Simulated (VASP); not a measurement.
# CuBiSeO: what each functional gives for the gap, part 2 of 3

How does the band gap of CuBiSeO depend on the functional? The starting structure is a cell with measured lattice constants from the literature and the atomic positions of a computed structure of the Materials Project. Cell and atoms stay as given. Meshes and data sets differ where the inputs say so.

VASP 6.6.1.

Results so far: LDA 0.140 eV; PBE 0.257 eV; r2SCAN 0.533 eV.

## Step 5: Bands with TB-mBJ

Level of this step: TB-mBJ; plane waves and PAW (Bi_d, Se, Cu, O) (VASP).

TB-mBJ is a local potential fitted to gaps: it costs far less than a hybrid but gives no energy. Its energies, forces and stress mean nothing.

Contents of INCAR:

```
SYSTEM = CuBiSeO
PREC = Accurate
ENCUT = 460
EDIFF = 1E-06
NELM = 150
ISMEAR = 0
SIGMA = 0.03
LREAL = .FALSE.
ALGO = Normal
METAGGA = MBJ
LASPH = .TRUE.
NBANDS = 59
LORBIT = 11
LWAVE = .FALSE.
LCHARG = .FALSE.
KPAR = 4
```

Contents of POSCAR:

```
CuBiSeO
1.0
    3.9221000000      0.0000000000      0.0000000000
    0.0000000000      3.9221000000      0.0000000000
    0.0000000000      0.0000000000      8.9133000000
Bi Se Cu O
2 2 2 2
Direct
    0.5000000000      0.0000000000      0.1398210000
    0.0000000000      0.5000000000      0.8601790000
    0.0000000000      0.5000000000      0.3271760000
    0.5000000000      0.0000000000      0.6728240000
    0.5000000000      0.5000000000      0.5000000000
    0.0000000000      0.0000000000      0.5000000000
    0.0000000000      0.0000000000      0.0000000000
    0.5000000000      0.5000000000      0.0000000000
```

Contents of KPOINTS:

```
Automatic mesh
0
Gamma
6 6 4
0 0 0
```

Contents of KPOINTS_OPT:

```
Line mode
8
Line-mode
Reciprocal
  0.00000000   0.00000000   0.00000000 GAMMA
  0.00000000   0.50000000   0.00000000 X

  0.00000000   0.50000000   0.00000000 X
  0.50000000   0.50000000   0.00000000 M

  0.50000000   0.50000000   0.00000000 M
  0.00000000   0.00000000   0.00000000 GAMMA

  0.00000000   0.00000000   0.00000000 GAMMA
  0.00000000   0.00000000   0.50000000 Z

  0.00000000   0.00000000   0.50000000 Z
  0.00000000   0.50000000   0.50000000 R

  0.00000000   0.50000000   0.50000000 R
  0.50000000   0.50000000   0.50000000 A

  0.50000000   0.50000000   0.50000000 A
  0.00000000   0.00000000   0.50000000 Z

  0.00000000   0.50000000   0.00000000 X
  0.00000000   0.50000000   0.50000000 R

  0.50000000   0.50000000   0.00000000 M
  0.50000000   0.50000000   0.50000000 A
```

PAW data sets: Bi_d, Se, Cu and O (PBE family, release 64).

Started as:

```console
$ mpirun -np 4 vasp_std
```

The program printed:

```text
[banner, memory and clock lines left out]
running    4 mpi-ranks, on    1 nodes
[...]
[... a notice as in an earlier step ...]

 LDA part: xc-table for (None), standard interpolation
 POSCAR, INCAR and KPOINTS ok, starting setup
[...]
entering main loop
       N       E                     dE             d eps       ncg     rms          rms(c)
DAV:   1     0.370196599193E+04    0.37020E+04   -0.30436E+04  3572   0.149E+03
DAV:   2     0.296007263206E+04   -0.74189E+03   -0.68968E+03  3556   0.425E+02
DAV:   3     0.282101346608E+04   -0.13906E+03   -0.12960E+03  4012   0.183E+02
DAV:   4     0.281114713216E+04   -0.98663E+01   -0.95967E+01  4693   0.529E+01
[...]
DAV:  42     0.282903061314E+04   -0.19989E-03   -0.14117E-08  2013   0.112E-03    0.743E-04
DAV:  43     0.282903048541E+04   -0.12773E-03   -0.21097E-08  1989   0.700E-04    0.564E-04
DAV:  44     0.282903048528E+04   -0.13655E-06   -0.52133E-09  1971   0.569E-04
   1 F= 0.28290305E+04 E0= 0.28290305E+04  d E =-.252627E-18
 Start KPOINTS_OPT (optional k-point list driver)
k-point batch [1-30\72]
       N       E                     dE             ncg
DAV:   1     0.202536155218E+05   -0.16796E+05     3615
DAV:   2    -0.176485644397E+04   -0.22018E+05     3580
DAV:   3    -0.603864907156E+04   -0.42738E+04     4017
DAV:   4    -0.631062337685E+04   -0.27197E+03     4501
[...]
DAV:   9    -0.632728270976E+04   -0.32431E-04     5504
DAV:  10    -0.632728271152E+04   -0.17664E-05     2960
DAV:  11    -0.632728271190E+04   -0.37398E-06     2760
[...]
k-point batch [61-72\72]
       N       E                     dE             ncg
DAV:   1     0.410450346708E+05   -0.20148E+05     1472
DAV:   2     0.322183930268E+05   -0.88266E+04     1432
DAV:   3     0.305422894839E+05   -0.16761E+04     1653
DAV:   4     0.304437360774E+05   -0.98553E+02     1784
[...]
DAV:   8     0.304371485852E+05   -0.31410E-03     2344
DAV:   9     0.304371485748E+05   -0.10359E-04     2168
DAV:  10     0.304371485744E+05   -0.38528E-06     1128
```

Elapsed: 4.2 min, on 4 MPI ranks of AMD EPYC 7R43, shared host; peak memory 1.5 GiB.

OUTCAR, selected parts (step 5):

```text
  Total     -296.2888359   -296.2888359   -294.8312640      0.0000000     -0.0000000      0.0000000
  in kB    -3462.1830119  -3462.1830119  -3445.1510480      0.0000000     -0.0000000      0.0000000
  external PRESSURE =   -3456.5056906 kB  Pullay stress =       0.0000000 kB

 POSITION                                       TOTAL-FORCE (eV/Angst)
 -----------------------------------------------------------------------------------
      1.96105      0.00000      1.24627         0.000000     -0.000000      0.438451
      0.00000      1.96105      7.66703        -0.000000     -0.000000     -0.438451
      0.00000      1.96105      2.91622        -0.000000     -0.000000     -2.709319
      1.96105      0.00000      5.99708        -0.000000     -0.000000      2.709319
      1.96105      1.96105      4.45665         0.000000      0.000000      0.000000
      0.00000      0.00000      4.45665        -0.000000     -0.000000      0.000000
      0.00000      0.00000      0.00000        -0.000000      0.000000      0.000000
      1.96105      1.96105      0.00000        -0.000000     -0.000000      0.000000
 -----------------------------------------------------------------------------------
    total drift:                                0.000000      0.000000     -0.000000

  FREE ENERGIE OF THE ION-ELECTRON SYSTEM (eV)
  ---------------------------------------------------
  free  energy   TOTEN  =      2829.0304852772 eV

  energy  without entropy=     2829.0304852772  energy(sigma->0) =     2829.03048528

[... 2 parts as in an earlier step ...]

[... 1 further part left out ...]
[key lines of the parts left out:]
E-fermi :   7.9115
```

TB-mBJ gives a least gap of 0.775 eV, and a least direct gap of 0.947 eV. The least gap is +0.635 eV from that of LDA.

## Step 6: Bands with LDA+U (Cu d 7 eV)

The U is chosen by hand, not computed for this crystal, and pushes the named shell towards whole occupations.

Contents of INCAR:

```
SYSTEM = CuBiSeO
PREC = Accurate
ENCUT = 460
EDIFF = 1E-06
NELM = 100
ISMEAR = 0
SIGMA = 0.03
LREAL = .FALSE.
ALGO = Normal
GGA = CA
NBANDS = 59
LDAU = .TRUE.
LDAUTYPE = 2
LDAUL = -1 -1 2 -1
LDAUU = 0 0 7 0
LDAUJ = 0 0 0 0
LDAUPRINT = 1
LASPH = .TRUE.
LMAXMIX = 4
LORBIT = 11
LWAVE = .FALSE.
LCHARG = .FALSE.
KPAR = 4
```

POSCAR is that of step 5.

KPOINTS is that of step 5.

KPOINTS_OPT is that of step 5.

PAW data sets: Bi_d, Se, Cu and O (LDA family, release 64).

Started as:

```console
$ mpirun -np 4 vasp_std
```

The program printed:

```text
[... set-up lines as in an earlier step ...]
 entering main loop
       N       E                     dE             d eps       ncg     rms          rms(c)
DAV:   1     0.851527382419E+03    0.85153E+03   -0.31191E+04  3664   0.156E+03
DAV:   2     0.117961613340E+03   -0.73357E+03   -0.68258E+03  3548   0.446E+02
DAV:   3    -0.341564879074E+02   -0.15212E+03   -0.14452E+03  3903   0.192E+02
DAV:   4    -0.439886222564E+02   -0.98321E+01   -0.97071E+01  4425   0.545E+01
[...]
DAV:  12    -0.399636692861E+02   -0.28710E-04   -0.32217E-04  4936   0.109E-01    0.189E-02
DAV:  13    -0.399636685550E+02    0.73116E-06   -0.33972E-05  5112   0.448E-02    0.599E-03
DAV:  14    -0.399636688503E+02   -0.29530E-06   -0.72997E-06  5040   0.166E-02
   1 F= -.39963669E+02 E0= -.39963669E+02  d E =-.818571E-27
 Start KPOINTS_OPT (optional k-point list driver)
k-point batch [1-30\72]
       N       E                     dE             ncg
DAV:   1     0.180302196231E+05   -0.19020E+05     3607
DAV:   2    -0.371896904779E+04   -0.21749E+05     3548
DAV:   3    -0.822803754193E+04   -0.45091E+04     3953
DAV:   4    -0.852489432284E+04   -0.29686E+03     4463
[...]
DAV:   8    -0.853656274394E+04   -0.40225E-03     5568
DAV:   9    -0.853656275738E+04   -0.13442E-04     4600
DAV:  10    -0.853656275800E+04   -0.62040E-06     2712
[...]
k-point batch [61-72\72]
       N       E                     dE             ncg
DAV:   1     0.401347449613E+05   -0.21058E+05     1459
DAV:   2     0.314506400977E+05   -0.86841E+04     1424
DAV:   3     0.296630466176E+05   -0.17876E+04     1617
DAV:   4     0.295529313618E+05   -0.11012E+03     1808
[...]
DAV:   8     0.295486156215E+05   -0.15332E-03     2288
DAV:   9     0.295486156163E+05   -0.52070E-05     1781
DAV:  10     0.295486156161E+05   -0.26208E-06     1120
```

Elapsed: 1.8 min, on 4 MPI ranks; peak memory 1.5 GiB; 7.2 min of CPU time.

OUTCAR, selected parts (step 6):

```text
  Total       -3.9666840     -3.9666840     -3.3608952      0.0000000     -0.0000000     -0.0000000
  in kB      -46.3513441    -46.3513441    -39.2726043      0.0000000     -0.0000000     -0.0000000
  external PRESSURE =     -43.9917642 kB  Pullay stress =       0.0000000 kB

 POSITION                                       TOTAL-FORCE (eV/Angst)
 -----------------------------------------------------------------------------------
      1.96105      0.00000      1.24627        -0.000000     -0.000000     -0.017909
      0.00000      1.96105      7.66703         0.000000     -0.000000      0.017909
      0.00000      1.96105      2.91622         0.000000      0.000000      0.255909
      1.96105      0.00000      5.99708        -0.000000     -0.000000     -0.255909
      1.96105      1.96105      4.45665         0.000000     -0.000000     -0.000000
      0.00000      0.00000      4.45665         0.000000     -0.000000     -0.000000
      0.00000      0.00000      0.00000         0.000000      0.000000     -0.000000
      1.96105      1.96105      0.00000         0.000000     -0.000000     -0.000000
 -----------------------------------------------------------------------------------
    total drift:                                0.000000      0.000000      0.000000

  FREE ENERGIE OF THE ION-ELECTRON SYSTEM (eV)
  ---------------------------------------------------
  free  energy   TOTEN  =       -39.9636688503 eV

  energy  without entropy=      -39.9636688503  energy(sigma->0) =      -39.96366885

[... 2 parts as in an earlier step ...]

[... 1 further part left out ...]
[key lines of the parts left out:]
E-fermi :   6.6982
```

LDA+U (Cu d 7 eV) gives a least gap of 0.620 eV, and a least direct gap of 0.682 eV. The least gap is +0.479 eV from that of LDA.

## Step 7: Bands with r2SCAN+U (Cu d 3.5 eV)

INCAR, as its differences from that of step 6:

```diff
@@ -9,3 +9,4 @@
 ALGO = Normal
-GGA = CA
+METAGGA = R2SCAN
+LASPH = .TRUE.
 NBANDS = 59
@@ -14,6 +15,5 @@
 LDAUL = -1 -1 2 -1
-LDAUU = 0 0 7 0
+LDAUU = 0 0 3.5 0
 LDAUJ = 0 0 0 0
 LDAUPRINT = 1
-LASPH = .TRUE.
 LMAXMIX = 4
```

POSCAR is that of step 6.

KPOINTS is that of step 6.

KPOINTS_OPT is that of step 6.

Potentials, in the order of the species: Bi_d, Se, Cu and O (PBE family, release 64).

Started as:

```console
$ mpirun -np 4 vasp_std
```

The program printed:

```text
[... set-up lines as in an earlier step ...]
 entering main loop
       N       E                     dE             d eps       ncg     rms          rms(c)
DAV:   1     0.715628022335E+03    0.71563E+03   -0.31902E+04  3570   0.157E+03
DAV:   2    -0.429401811953E+02   -0.75857E+03   -0.70633E+03  3548   0.448E+02
DAV:   3    -0.194071489895E+03   -0.15113E+03   -0.14292E+03  3989   0.194E+02
DAV:   4    -0.203906588021E+03   -0.98351E+01   -0.97137E+01  4442   0.544E+01
[...]
DAV:  14    -0.183063411311E+03    0.11133E-05   -0.39187E-05  5136   0.626E-02    0.142E-02
DAV:  15    -0.183063411159E+03    0.15175E-06   -0.19196E-05  5072   0.574E-02    0.228E-03
DAV:  16    -0.183063410713E+03    0.44664E-06   -0.20539E-06  2904   0.999E-03
   1 F= -.18306341E+03 E0= -.18306341E+03  d E =-.425810E-16
 Start KPOINTS_OPT (optional k-point list driver)
k-point batch [1-30\72]
       N       E                     dE             ncg
DAV:   1     0.186906038730E+05   -0.18359E+05     3626
DAV:   2    -0.388584472212E+04   -0.22576E+05     3548
DAV:   3    -0.843947745306E+04   -0.45536E+04     3968
DAV:   4    -0.872878771689E+04   -0.28931E+03     4473
[...]
DAV:   8    -0.874066692563E+04   -0.44999E-03     5696
DAV:   9    -0.874066694446E+04   -0.18832E-04     4640
DAV:  10    -0.874066694540E+04   -0.93776E-06     2728
[...]
k-point batch [61-72\72]
       N       E                     dE             ncg
DAV:   1     0.404138956067E+05   -0.20779E+05     1464
DAV:   2     0.313586363621E+05   -0.90553E+04     1424
DAV:   3     0.295747477413E+05   -0.17839E+04     1624
DAV:   4     0.294695506428E+05   -0.10520E+03     1792
[...]
DAV:   8     0.294651132176E+05   -0.16635E-03     2240
DAV:   9     0.294651132103E+05   -0.73017E-05     1800
DAV:  10     0.294651132099E+05   -0.36509E-06     1112
```

It took 6.4 min on 4 MPI ranks; peak memory 1.6 GiB.

Parts of OUTCAR (step 7):

```text
  Total        0.6302014      0.6302014      1.0533954      0.0000000     -0.0000000      0.0000000
  in kB        7.3640050      7.3640050     12.3090960      0.0000000     -0.0000000      0.0000000
  external PRESSURE =       9.0123686 kB  Pullay stress =       0.0000000 kB

 POSITION                                       TOTAL-FORCE (eV/Angst)
 -----------------------------------------------------------------------------------
      1.96105      0.00000      1.24627         0.000000      0.000000      0.102089
      0.00000      1.96105      7.66703        -0.000000      0.000000     -0.102089
      0.00000      1.96105      2.91622         0.000000      0.000000     -0.050722
      1.96105      0.00000      5.99708         0.000000     -0.000000      0.050722
      1.96105      1.96105      4.45665        -0.000000     -0.000000      0.000000
      0.00000      0.00000      4.45665         0.000000      0.000000      0.000000
      0.00000      0.00000      0.00000         0.000000     -0.000000      0.000000
      1.96105      1.96105      0.00000         0.000000      0.000000      0.000000
 -----------------------------------------------------------------------------------
    total drift:                                0.000000      0.000000     -0.000000

  FREE ENERGIE OF THE ION-ELECTRON SYSTEM (eV)
  ---------------------------------------------------
  free  energy   TOTEN  =      -183.0634107126 eV

  energy  without entropy=     -183.0634107126  energy(sigma->0) =     -183.06341071

[... 2 parts as in an earlier step ...]

[... 1 further part left out ...]
[key lines of the parts left out:]
E-fermi :   6.9513
```

r2SCAN+U (Cu d 3.5 eV) gives a least gap of 0.811 eV, and a least direct gap of 0.907 eV. The least gap is +0.670 eV from that of LDA.

## Step 8: Bands with LDA + spin-orbit coupling

Spin-orbit coupling is switched on in this step. This run uses a 6×6×2 mesh.

Contents of INCAR:

```
SYSTEM = CuBiSeO
PREC = Accurate
ENCUT = 460
EDIFF = 1E-06
NELM = 100
ISMEAR = 0
SIGMA = 0.03
LREAL = .FALSE.
ALGO = Normal
GGA = CA
LNONCOLLINEAR = .TRUE.
MAGMOM = 0 0 0 0 0 0 0 0 0 0 0 0 0 0 0 0 0 0 0 0 0 0 0 0
NBANDS = 94
GGA_COMPAT = .FALSE.
LASPH = .TRUE.
LSORBIT = .TRUE.
LMAXMIX = 4
LORBIT = 11
LWAVE = .FALSE.
LCHARG = .FALSE.
KPAR = 4
```

POSCAR is that of step 7.

Contents of KPOINTS:

```
Automatic mesh
0
Gamma
6 6 2
0 0 0
```

KPOINTS_OPT is that of step 7.

The projector-augmented-wave data sets are Bi_d, Se, Cu and O (LDA family, release 64).

Started as:

```console
$ mpirun -np 4 vasp_ncl
```

The program printed:

```text
[... set-up lines as in an earlier step ...]
 entering main loop
       N       E                     dE             d eps       ncg     rms          rms(c)
DAV:   1     0.972447206524E+03    0.97245E+03   -0.31318E+04  3780   0.192E+03
DAV:   2     0.167511764786E+03   -0.80494E+03   -0.77260E+03  3792   0.566E+02
DAV:   3    -0.250640070130E+02   -0.19258E+03   -0.18138E+03  4398   0.266E+02
DAV:   4    -0.491746774815E+02   -0.24111E+02   -0.23338E+02  5456   0.973E+01
[...]
DAV:  14    -0.449111982876E+02   -0.57293E-05   -0.11456E-04  5720   0.186E-01    0.192E-02
DAV:  15    -0.449111916616E+02    0.66260E-05   -0.38103E-05  4808   0.111E-01    0.333E-03
DAV:  16    -0.449111918497E+02   -0.18810E-06   -0.19581E-06  3736   0.151E-02
   1 F= -.44911192E+02 E0= -.44910875E+02  d E =-.634431E-03  mag=    -0.0000    -0.0000     0.0000
 Start KPOINTS_OPT (optional k-point list driver)
k-point batch [1-20\72]
       N       E                     dE             ncg
DAV:   1     0.151088599330E+05   -0.17235E+05     3774
DAV:   2    -0.768036901953E+03   -0.15877E+05     3768
DAV:   3    -0.450552540849E+04   -0.37375E+04     4110
DAV:   4    -0.496111754524E+04   -0.45559E+03     5320
[...]
DAV:   9    -0.498055083792E+04   -0.82364E-04     5754
DAV:  10    -0.498055084376E+04   -0.58490E-05     4162
DAV:  11    -0.498055084429E+04   -0.52271E-06     2964
[...]
k-point batch [61-72\72]
       N       E                     dE             ncg
DAV:   1     0.184988607575E+05   -0.18696E+05     2264
DAV:   2     0.899883317249E+04   -0.95000E+04     2256
DAV:   3     0.684686182484E+04   -0.21520E+04     2466
DAV:   4     0.659439698308E+04   -0.25246E+03     3192
[...]
DAV:   9     0.658434988804E+04   -0.51177E-04     3272
DAV:  10     0.658434988386E+04   -0.41787E-05     2432
DAV:  11     0.658434988343E+04   -0.42879E-06     1728
```

Run time: 7.8 min. Hardware: 4 MPI ranks; peak memory 2.9 GiB; 31 min of CPU time.

From OUTCAR (step 8):

```text
  Total       -3.4541743     -3.4541743     -2.8160344      0.0000000      0.0000000      0.0000000
  in kB      -40.3625854    -40.3625854    -32.9058181      0.0000000      0.0000000      0.0000000
  external PRESSURE =     -37.8769963 kB  Pullay stress =       0.0000000 kB

 POSITION                                       TOTAL-FORCE (eV/Angst)
 -----------------------------------------------------------------------------------
      1.96105      0.00000      1.24627         0.000000     -0.000000     -0.037864
      0.00000      1.96105      7.66703         0.000000      0.000000      0.037864
      0.00000      1.96105      2.91622         0.000000     -0.000000      0.296019
      1.96105      0.00000      5.99708         0.000000      0.000000     -0.296019
      1.96105      1.96105      4.45665         0.000000     -0.000000     -0.000000
      0.00000      0.00000      4.45665        -0.000000     -0.000000     -0.000000
      0.00000      0.00000      0.00000         0.000000      0.000000     -0.000000
      1.96105      1.96105      0.00000         0.000000     -0.000000     -0.000000
 -----------------------------------------------------------------------------------
    total drift:                                0.000000      0.000000      0.000000

  FREE ENERGIE OF THE ION-ELECTRON SYSTEM (eV)
  ---------------------------------------------------
  free  energy   TOTEN  =       -44.9111918497 eV

  energy  without entropy=      -44.9105574187  energy(sigma->0) =      -44.91087463

 magnetization (x)
# of ion       s       p       d       tot
------------------------------------------
    1       -0.000   0.000   0.000  -0.000
    2        0.000   0.000   0.000   0.000
    3        0.000   0.000  -0.000  -0.000
    4        0.000   0.000  -0.000  -0.000
    5        0.000   0.000   0.000   0.000
    6        0.000   0.000   0.000   0.000
    7        0.000   0.000   0.000   0.000
    8        0.000   0.000   0.000   0.000
--------------------------------------------------
tot          0.000   0.000  -0.000  -0.000

 magnetization (y)
# of ion       s       p       d       tot
------------------------------------------
    1        0.000  -0.000  -0.000  -0.000
    2        0.000  -0.000  -0.000  -0.000
    3        0.000   0.000   0.000   0.000
    4        0.000   0.000   0.000   0.000
    5        0.000   0.000   0.000   0.000
    6        0.000   0.000   0.000   0.000
    7       -0.000   0.000   0.000  -0.000
    8       -0.000   0.000   0.000  -0.000
--------------------------------------------------
tot          0.000  -0.000   0.000   0.000

 magnetization (z)
# of ion       s       p       d       tot
------------------------------------------
    1        0.000  -0.000  -0.000  -0.000
    2        0.000  -0.000  -0.000  -0.000
    3        0.000   0.000   0.000   0.000
    4        0.000   0.000   0.000   0.000
    5       -0.000   0.000   0.000   0.000
    6       -0.000  -0.000   0.000   0.000
    7        0.000   0.000   0.000   0.000
    8        0.000   0.000   0.000   0.000
--------------------------------------------------
tot         -0.000   0.000   0.000   0.000

[... 1 part as in an earlier step ...]

[... 2 further parts left out ...]
[key lines of the parts left out:]
E-fermi :   6.9671
```

LDA + spin-orbit coupling gives no gap.

(Part 2 of 3 ends here.)

[Lines on the potential files, build, host, timing and source positions are cut from VASP's logs without a mark.]

[Logs are printed without paths, hosts, clocks, repeated set-up lines and the standing remarks that a program may print on its own settings, such as how far it seeks lower states.]

[Hosts, paths, dates, database ids (printed as entryN), source tags and the programs' standing remarks are cut or masked in the printed files.]
